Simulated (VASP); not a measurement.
# A VASP study of VO2 (PBEsol + U): structure first, properties next, part 5 of 14

What structure does VO2 take at this level, and what are its properties? The start is a cell from a database of measured crystal structures.

VASP 6.6.1, plane waves and PAW; the level of theory is named at each step.

So far, gap on the k-mesh (eV): step 2 (magnetic order: ferromagnetic) 1.48; step 3 (magnetic order: antiferromagnetic within the cell) 1.76.

The database entry behind the starting cell differs from later determinations by our own check (a about 0.6 % short), so it need not match the best structure at ambient conditions.

### Step 6. Magnetic order: antiferromagnetic, q = (1/2, 1/2, 0)

Level of this step: PBEsol, DFT+U (V d 5 eV), spin-polarised from an antiferromagnetic start; plane waves and PAW (V_sv, O) (VASP).

Next, a pattern with opposite moments, which needs a doubled cell; q is given in the reciprocal vectors of the primitive cell.

INCAR reads:

```
SYSTEM = VO2
PREC = Accurate
ENCUT = 520
EDIFF = 1E-06
NELM = 100
ISMEAR = 0
SIGMA = 0.05
LREAL = .FALSE.
ALGO = Normal
GGA = PS
NBANDS = 68
ISPIN = 2
MAGMOM = 2 -2 2 -2 0 0 0 0 0 0 0 0
LDAU = .TRUE.
LDAUTYPE = 2
LDAUL = 2 -1
LDAUU = 5 0
LDAUJ = 0 0
LDAUPRINT = 1
LASPH = .TRUE.
LMAXMIX = 4
LORBIT = 11
LWAVE = .FALSE.
LCHARG = .FALSE.
KPAR = 8
ISIF = 2
```

POSCAR reads:

```
VO2
1.0
    9.0600000000      0.0000000000      0.0000000000
    4.5300000000      4.5300000000      0.0000000000
    0.0000000000      0.0000000000      2.8690000000
V O
4 8
Direct
    0.0000000000      0.0000000000      0.0000000000
    0.5000000000      0.0000000000      0.0000000000
    0.0000000000      0.5000000000      0.5000000000
    0.5000000000      0.5000000000      0.5000000000
    0.0000000000      0.3050000000      0.0000000000
    0.5000000000      0.3050000000      0.0000000000
    0.6950000000      0.8050000000      0.5000000000
    0.1950000000      0.8050000000      0.5000000000
    0.0000000000      0.6950000000      0.0000000000
    0.5000000000      0.6950000000      0.0000000000
    0.3050000000      0.1950000000      0.5000000000
    0.8050000000      0.1950000000      0.5000000000
```

KPOINTS reads:

```
Automatic mesh
0
Gamma
5 5 8
0 0 0
```

Potentials, in the order of the species: V_sv and O (PBE family, release 64).

The run is started by

```bash
> mpirun -np 8 vasp_std
```

Output:

```text
[... set-up lines as in an earlier step ...]
 entering main loop
       N       E                     dE             d eps       ncg     rms          rms(c)
DAV:   1     0.142647806078E+04    0.14265E+04   -0.55163E+04 12288   0.162E+03
DAV:   2     0.258652749516E+02   -0.14006E+04   -0.13112E+04 12768   0.521E+02
DAV:   3    -0.120079009569E+03   -0.14594E+03   -0.14277E+03 13320   0.175E+02
DAV:   4    -0.123680958121E+03   -0.36019E+01   -0.35616E+01 14752   0.272E+01
DAV:   5    -0.123732641589E+03   -0.51683E-01   -0.51580E-01 14172   0.335E+00    0.692E+01
DAV:   6    -0.928091737205E+02    0.30923E+02   -0.16283E+02 15728   0.826E+01    0.275E+01
DAV:   7    -0.931802903848E+02   -0.37112E+00   -0.52359E+01 14208   0.543E+01    0.289E+01
DAV:   8    -0.921702470493E+02    0.10100E+01   -0.61307E+00 13052   0.167E+01    0.108E+01
DAV:   9    -0.922440027010E+02   -0.73756E-01   -0.11482E+00 14048   0.830E+00    0.359E+00
DAV:  10    -0.924137407324E+02   -0.16974E+00   -0.22756E-01 12664   0.346E+00    0.243E+00
DAV:  11    -0.924530798978E+02   -0.39339E-01   -0.43999E-02 13060   0.155E+00    0.687E-01
DAV:  12    -0.924569483260E+02   -0.38684E-02   -0.11172E-02 13076   0.760E-01    0.398E-01
DAV:  13    -0.924571848574E+02   -0.23653E-03   -0.15482E-03 12620   0.343E-01    0.182E-01
DAV:  14    -0.924574344399E+02   -0.24958E-03   -0.40092E-04 12956   0.125E-01    0.800E-02
DAV:  15    -0.924575268370E+02   -0.92397E-04   -0.64698E-05 12784   0.499E-02    0.343E-02
DAV:  16    -0.924575411428E+02   -0.14306E-04   -0.24683E-05 12020   0.252E-02    0.189E-02
DAV:  17    -0.924575432069E+02   -0.20641E-05   -0.39578E-06 11220   0.137E-02    0.807E-03
DAV:  18    -0.924575435400E+02   -0.33312E-06   -0.13270E-06  6732   0.677E-03
   1 F= -.92457544E+02 E0= -.92457544E+02  d E =-.116300E-17  mag=     0.0000
```

It took 3 min on 8 MPI ranks of AMD EPYC 7R43, shared host; peak memory 5 GiB; 23 min of CPU time.

Parts of OUTCAR (step 6):

```text
   k-points           NKPTS =     45   k-points in BZ     NKDIM =     45   number of bands    NBANDS=     68

   ENCUT  =  520.0 eV  38.22 Ry    6.18 a.u.  16.85 11.91  5.33*2*pi/ulx,y,z

   NELECT =     100.0000    total number of electrons

atom =   1  type =  1  l = 2

 onsite density matrix

spin component  1

  0.5236 -0.0000  0.2554 -0.0000 -0.0000
 -0.0000  0.2365  0.0000 -0.0966 -0.0000
  0.2554  0.0000  0.7900 -0.0000  0.0000
 -0.0000 -0.0966 -0.0000  0.2365 -0.0000
 -0.0000 -0.0000  0.0000 -0.0000  0.1397

spin component  2

  0.2213  0.0000 -0.0996  0.0000  0.0000
  0.0000  0.2077  0.0000 -0.0987 -0.0000
 -0.0996  0.0000  0.1337 -0.0000  0.0000
  0.0000 -0.0987 -0.0000  0.2077 -0.0000
  0.0000 -0.0000  0.0000 -0.0000  0.1072

 occupancies and eigenvectors

  o =  0.0687  v =  0.0000  0.0000  0.0000  0.0000  0.0000 -0.5465 -0.0000 -0.8374  0.0000  0.0000      0.0000  0.0000  0.0000  0.0000  0.0000  0.0000  0.0000  0.0000  0.0000  0.0000
  o =  0.1072  v =  0.0000  0.0000  0.0000  0.0000  0.0000 -0.0000  0.0000 -0.0000  0.0000 -1.0000      0.0000  0.0000  0.0000  0.0000  0.0000  0.0000  0.0000  0.0000  0.0000  0.0000
  o =  0.1090  v =  0.0000  0.0000  0.0000  0.0000  0.0000  0.0000 -0.7071 -0.0000 -0.7071 -0.0000      0.0000  0.0000  0.0000  0.0000  0.0000  0.0000  0.0000  0.0000  0.0000  0.0000
  o =  0.1397  v =  0.0000  0.0000 -0.0000  0.0000 -1.0000  0.0000  0.0000  0.0000  0.0000  0.0000      0.0000  0.0000  0.0000  0.0000  0.0000  0.0000  0.0000  0.0000  0.0000  0.0000
  o =  0.1399  v =  0.0000 -0.7071 -0.0000 -0.7071 -0.0000  0.0000  0.0000  0.0000  0.0000  0.0000      0.0000  0.0000  0.0000  0.0000  0.0000  0.0000  0.0000  0.0000  0.0000  0.0000
  o =  0.2863  v =  0.0000  0.0000  0.0000  0.0000  0.0000 -0.8374 -0.0000  0.5465 -0.0000  0.0000      0.0000  0.0000  0.0000  0.0000  0.0000  0.0000  0.0000  0.0000  0.0000  0.0000
  o =  0.3064  v =  0.0000  0.0000  0.0000  0.0000  0.0000  0.0000 -0.7071  0.0000  0.7071 -0.0000      0.0000  0.0000  0.0000  0.0000  0.0000  0.0000  0.0000  0.0000  0.0000  0.0000
  o =  0.3331  v =  0.0000 -0.7071  0.0000  0.7071 -0.0000  0.0000  0.0000  0.0000  0.0000  0.0000      0.0000  0.0000  0.0000  0.0000  0.0000  0.0000  0.0000  0.0000  0.0000  0.0000
  o =  0.3687  v = -0.8551  0.0000  0.5184 -0.0000 -0.0000  0.0000  0.0000  0.0000  0.0000  0.0000      0.0000  0.0000  0.0000  0.0000  0.0000  0.0000  0.0000  0.0000  0.0000  0.0000
  o =  0.9449  v =  0.5184  0.0000  0.8551 -0.0000 -0.0000  0.0000  0.0000  0.0000  0.0000  0.0000      0.0000  0.0000  0.0000  0.0000  0.0000  0.0000  0.0000  0.0000  0.0000  0.0000

atom =   2  type =  1  l = 2

 onsite density matrix

spin component  1

  0.2213  0.0000 -0.0996  0.0000 -0.0000
  0.0000  0.2077 -0.0000 -0.0987  0.0000
 -0.0996 -0.0000  0.1337  0.0000  0.0000
  0.0000 -0.0987  0.0000  0.2077  0.0000
 -0.0000  0.0000  0.0000  0.0000  0.1072

spin component  2

  0.5236 -0.0000  0.2554 -0.0000  0.0000
 -0.0000  0.2365 -0.0000 -0.0966  0.0000
  0.2554 -0.0000  0.7900 -0.0000  0.0000
 -0.0000 -0.0966 -0.0000  0.2365 -0.0000
  0.0000  0.0000  0.0000 -0.0000  0.1397

 occupancies and eigenvectors

  o =  0.0687  v = -0.5465  0.0000 -0.8374  0.0000  0.0000  0.0000  0.0000  0.0000  0.0000  0.0000      0.0000  0.0000  0.0000  0.0000  0.0000  0.0000  0.0000  0.0000  0.0000  0.0000
  o =  0.1072  v = -0.0000 -0.0000 -0.0000  0.0000 -1.0000  0.0000  0.0000  0.0000  0.0000  0.0000      0.0000  0.0000  0.0000  0.0000  0.0000  0.0000  0.0000  0.0000  0.0000  0.0000
  o =  0.1090  v =  0.0000 -0.7071 -0.0000 -0.7071  0.0000  0.0000  0.0000  0.0000  0.0000  0.0000      0.0000  0.0000  0.0000  0.0000  0.0000  0.0000  0.0000  0.0000  0.0000  0.0000
  o =  0.1397  v =  0.0000  0.0000  0.0000  0.0000  0.0000  0.0000 -0.0000  0.0000 -0.0000 -1.0000      0.0000  0.0000  0.0000  0.0000  0.0000  0.0000  0.0000  0.0000  0.0000  0.0000
[...]
o =  0.1386  v =  0.0000  0.0000  0.0000  0.0000  0.0000  0.0000  0.7071  0.0000 -0.7071  0.0000      0.0000  0.0000  0.0000  0.0000  0.0000  0.0000  0.0000  0.0000  0.0000  0.0000
  o =  0.1400  v =  0.0000  0.0000  0.0000  0.0000  0.0000  0.0000 -0.0000  0.0000  0.0000  1.0000      0.0000  0.0000  0.0000  0.0000  0.0000  0.0000  0.0000  0.0000  0.0000  0.0000
  o =  0.3088  v = -0.0000 -0.7071 -0.0000 -0.7071  0.0000  0.0000  0.0000  0.0000  0.0000  0.0000      0.0000  0.0000  0.0000  0.0000  0.0000  0.0000  0.0000  0.0000  0.0000  0.0000
  o =  0.3091  v = -0.8384  0.0000 -0.5450  0.0000  0.0000  0.0000  0.0000  0.0000  0.0000  0.0000      0.0000  0.0000  0.0000  0.0000  0.0000  0.0000  0.0000  0.0000  0.0000  0.0000
  o =  0.3325  v =  0.0000  0.0000  0.0000  0.0000  0.0000  0.0000  0.7071 -0.0000  0.7071  0.0000      0.0000  0.0000  0.0000  0.0000  0.0000  0.0000  0.0000  0.0000  0.0000  0.0000
  o =  0.3430  v =  0.0000  0.0000  0.0000  0.0000  0.0000 -0.8564 -0.0000 -0.5163 -0.0000  0.0000      0.0000  0.0000  0.0000  0.0000  0.0000  0.0000  0.0000  0.0000  0.0000  0.0000
  o =  0.9413  v =  0.0000  0.0000  0.0000  0.0000  0.0000 -0.5163  0.0000  0.8564  0.0000 -0.0000      0.0000  0.0000  0.0000  0.0000  0.0000  0.0000  0.0000  0.0000  0.0000  0.0000

 E-fermi :   5.4071

 spin component 1
 k-point     1 :       0.0000    0.0000    0.0000
  band No.  band energies     occupation
    ...
     46       3.8358      1.00000
     47       4.3856      1.00000
     48       4.6143      1.00000
     49       4.6161      1.00000
     50       5.1054      1.00000
     51       7.1341      0.00000
     52       7.1975      0.00000
     53       7.4657      0.00000
     54       7.6442      0.00000
     55       7.8619      0.00000
    ...

 k-point     2 :       0.2000    0.0000    0.0000
  band No.  band energies     occupation
    ...
     46       4.0592      1.00000
     47       4.2590      1.00000
     48       4.4067      1.00000
     49       4.4608      1.00000
     50       5.0450      1.00000
     51       7.1339      0.00000
     52       7.3620      0.00000
     53       7.5948      0.00000
     54       7.9814      0.00000
     55       8.0153      0.00000
    ...

  Total        3.1648555      3.1648555     17.7215853      0.0194376      0.0000000      0.0000000
  in kB       43.0633209     43.0633209    241.1327532      0.2644817      0.0000000      0.0000000
  external PRESSURE =     109.0864650 kB  Pullay stress =       0.0000000 kB

 POSITION                                       TOTAL-FORCE (eV/Angst)
 -----------------------------------------------------------------------------------
      0.00000      0.00000      0.00000         0.000000      0.000000     -0.000000
      4.53000      0.00000      0.00000         0.000000      0.000000     -0.000000
      2.26500      2.26500      1.43450         0.000000      0.000000     -0.000000
      6.79500      2.26500      1.43450         0.000000      0.000000     -0.000000
      1.38165      1.38165      0.00000        -0.635580     -0.635580     -0.000000
      5.91165      1.38165      0.00000        -0.635580     -0.635580     -0.000000
      9.94335      3.64665      1.43450         0.679883     -0.679883     -0.000000
      5.41335      3.64665      1.43450         0.679883     -0.679883     -0.000000
      3.14835      3.14835      0.00000         0.635580      0.635580     -0.000000
      7.67835      3.14835      0.00000         0.635580      0.635580      0.000000
      3.64665      0.88335      1.43450        -0.679883      0.679883     -0.000000
      8.17665      0.88335      1.43450        -0.679883      0.679883     -0.000000
 -----------------------------------------------------------------------------------
    total drift:                                0.000000     -0.000000      0.000000

  FREE ENERGIE OF THE ION-ELECTRON SYSTEM (eV)
  ---------------------------------------------------
  free  energy   TOTEN  =       -92.4575435400 eV

  energy  without entropy=      -92.4575435400  energy(sigma->0) =      -92.45754354

 magnetization (x)
# of ion       s       p       d       tot
------------------------------------------
    1        0.015   0.016   1.046   1.077
    2       -0.015  -0.016  -1.046  -1.077
    3        0.009   0.008   0.986   1.003
    4       -0.009  -0.008  -0.986  -1.003
    5       -0.002  -0.032   0.000  -0.033
    6        0.002   0.032   0.000   0.033
    7        0.000  -0.003   0.000  -0.002
    8       -0.000   0.003   0.000   0.002
    9       -0.002  -0.032   0.000  -0.033
   10        0.002   0.032   0.000   0.033
   11        0.000  -0.003   0.000  -0.002
   12       -0.000   0.003   0.000   0.002
--------------------------------------------------
tot          0.000   0.000   0.000   0.000

[... 2 parts as in an earlier step ...]

[... 13 further parts left out ...]
```

Numbers from this step:

```
irreducible k points           : 45
free energy (TOTEN)            : -92.4575 eV
Fermi energy                   : 5.407 eV
pressure                       : 10.91 GPa
valence top at k               : 0, 0.4, 0.25
conduction bottom at k         : 0, 0.4, 0.5
least direct gap at k          : 0.4, 0.4, 0.25
gap on the k-mesh              : 1.567 eV
least direct gap on the k-mesh : 1.997 eV
```

Spin moment in the PAW sphere by atom:

| atom | spin moment in the PAW sphere (μB) |
| --- | --- |
| V1 | 1.08 |
| V2 | -1.08 |
| V3 | 1.00 |
| V4 | -1.00 |
| O5 | -0.03 |
| O6 | 0.03 |
| O7 | 0.00 |
| O8 | 0.00 |
| O9 | -0.03 |
| O10 | 0.03 |
| O11 | 0.00 |
| O12 | 0.00 |

Force by atom:

| atom | x (eV/Å) | y (eV/Å) | z (eV/Å) | size |
| --- | --- | --- | --- | --- |
| V1 | 0.000 | 0.000 | 0.000 | 0.000 |
| V2 | 0.000 | 0.000 | 0.000 | 0.000 |
| V3 | 0.000 | 0.000 | 0.000 | 0.000 |
| V4 | 0.000 | 0.000 | 0.000 | 0.000 |
| O5 | -0.636 | -0.636 | 0.000 | 0.899 |
| O6 | -0.636 | -0.636 | 0.000 | 0.899 |
| O7 | 0.680 | -0.680 | 0.000 | 0.961 |
| O8 | 0.680 | -0.680 | 0.000 | 0.961 |
| O9 | 0.636 | 0.636 | 0.000 | 0.899 |
| O10 | 0.636 | 0.636 | 0.000 | 0.899 |
| O11 | -0.680 | 0.680 | 0.000 | 0.961 |
| O12 | -0.680 | 0.680 | 0.000 | 0.961 |

The energy lies +3.2 meV an atom from the first pattern. The run ends antiferromagnetic with a largest moment of 1.08 μB, and the mesh shows a gap of 1.57 eV.

### Step 7. The orders side by side

This step: collinear orders at PBEsol, DFT+U (V d 5 eV); plane waves and PAW (VASP 6.6.1).

This step runs nothing: it gathers the runs above.

Patterns, by row:

| start | atoms | energy less that of the first (meV/atom) | largest site moment (μB) | end state |
| --- | --- | --- | --- | --- |
| ferromagnetic | 6 | 0 | 1.07 | ferromagnetic |
| antiferromagnetic within the cell | 6 | 6.3 | 1.01 | antiferromagnetic |
| antiferromagnetic, q = (0, 0, 1/2) | 12 | 2.6 | 1 | antiferromagnetic |
| antiferromagnetic, q = (1/2, 1/2, 1/2) | 12 | 2.7 | 1 | antiferromagnetic |
| antiferromagnetic, q = (1/2, 1/2, 0) | 12 | 3.2 | 1.08 | antiferromagnetic |

The session goes on in the lowest magnetic state found: ferromagnetic. The next one lies 2.6 meV an atom higher. Differences this small don't decide the order on unrelaxed cells.

(Continued in part 6 of 14.)

[Lines on the potential files, build, host, timing and source positions are cut from VASP's logs without a mark.]

[Logs are printed without paths, hosts, clocks, repeated set-up lines and the standing remarks that a program may print on its own settings, such as how far it seeks lower states.]

[Hosts, paths, dates, database ids (printed as entryN), source tags and the programs' standing remarks are cut or masked in the printed files.]

[A measured line is paired with the nearest computed mode of its activity, which favours agreement.]

[In band tables of VASP the shares of atoms and orbitals are scaled to a sum of 1 inside the atoms' spheres.]
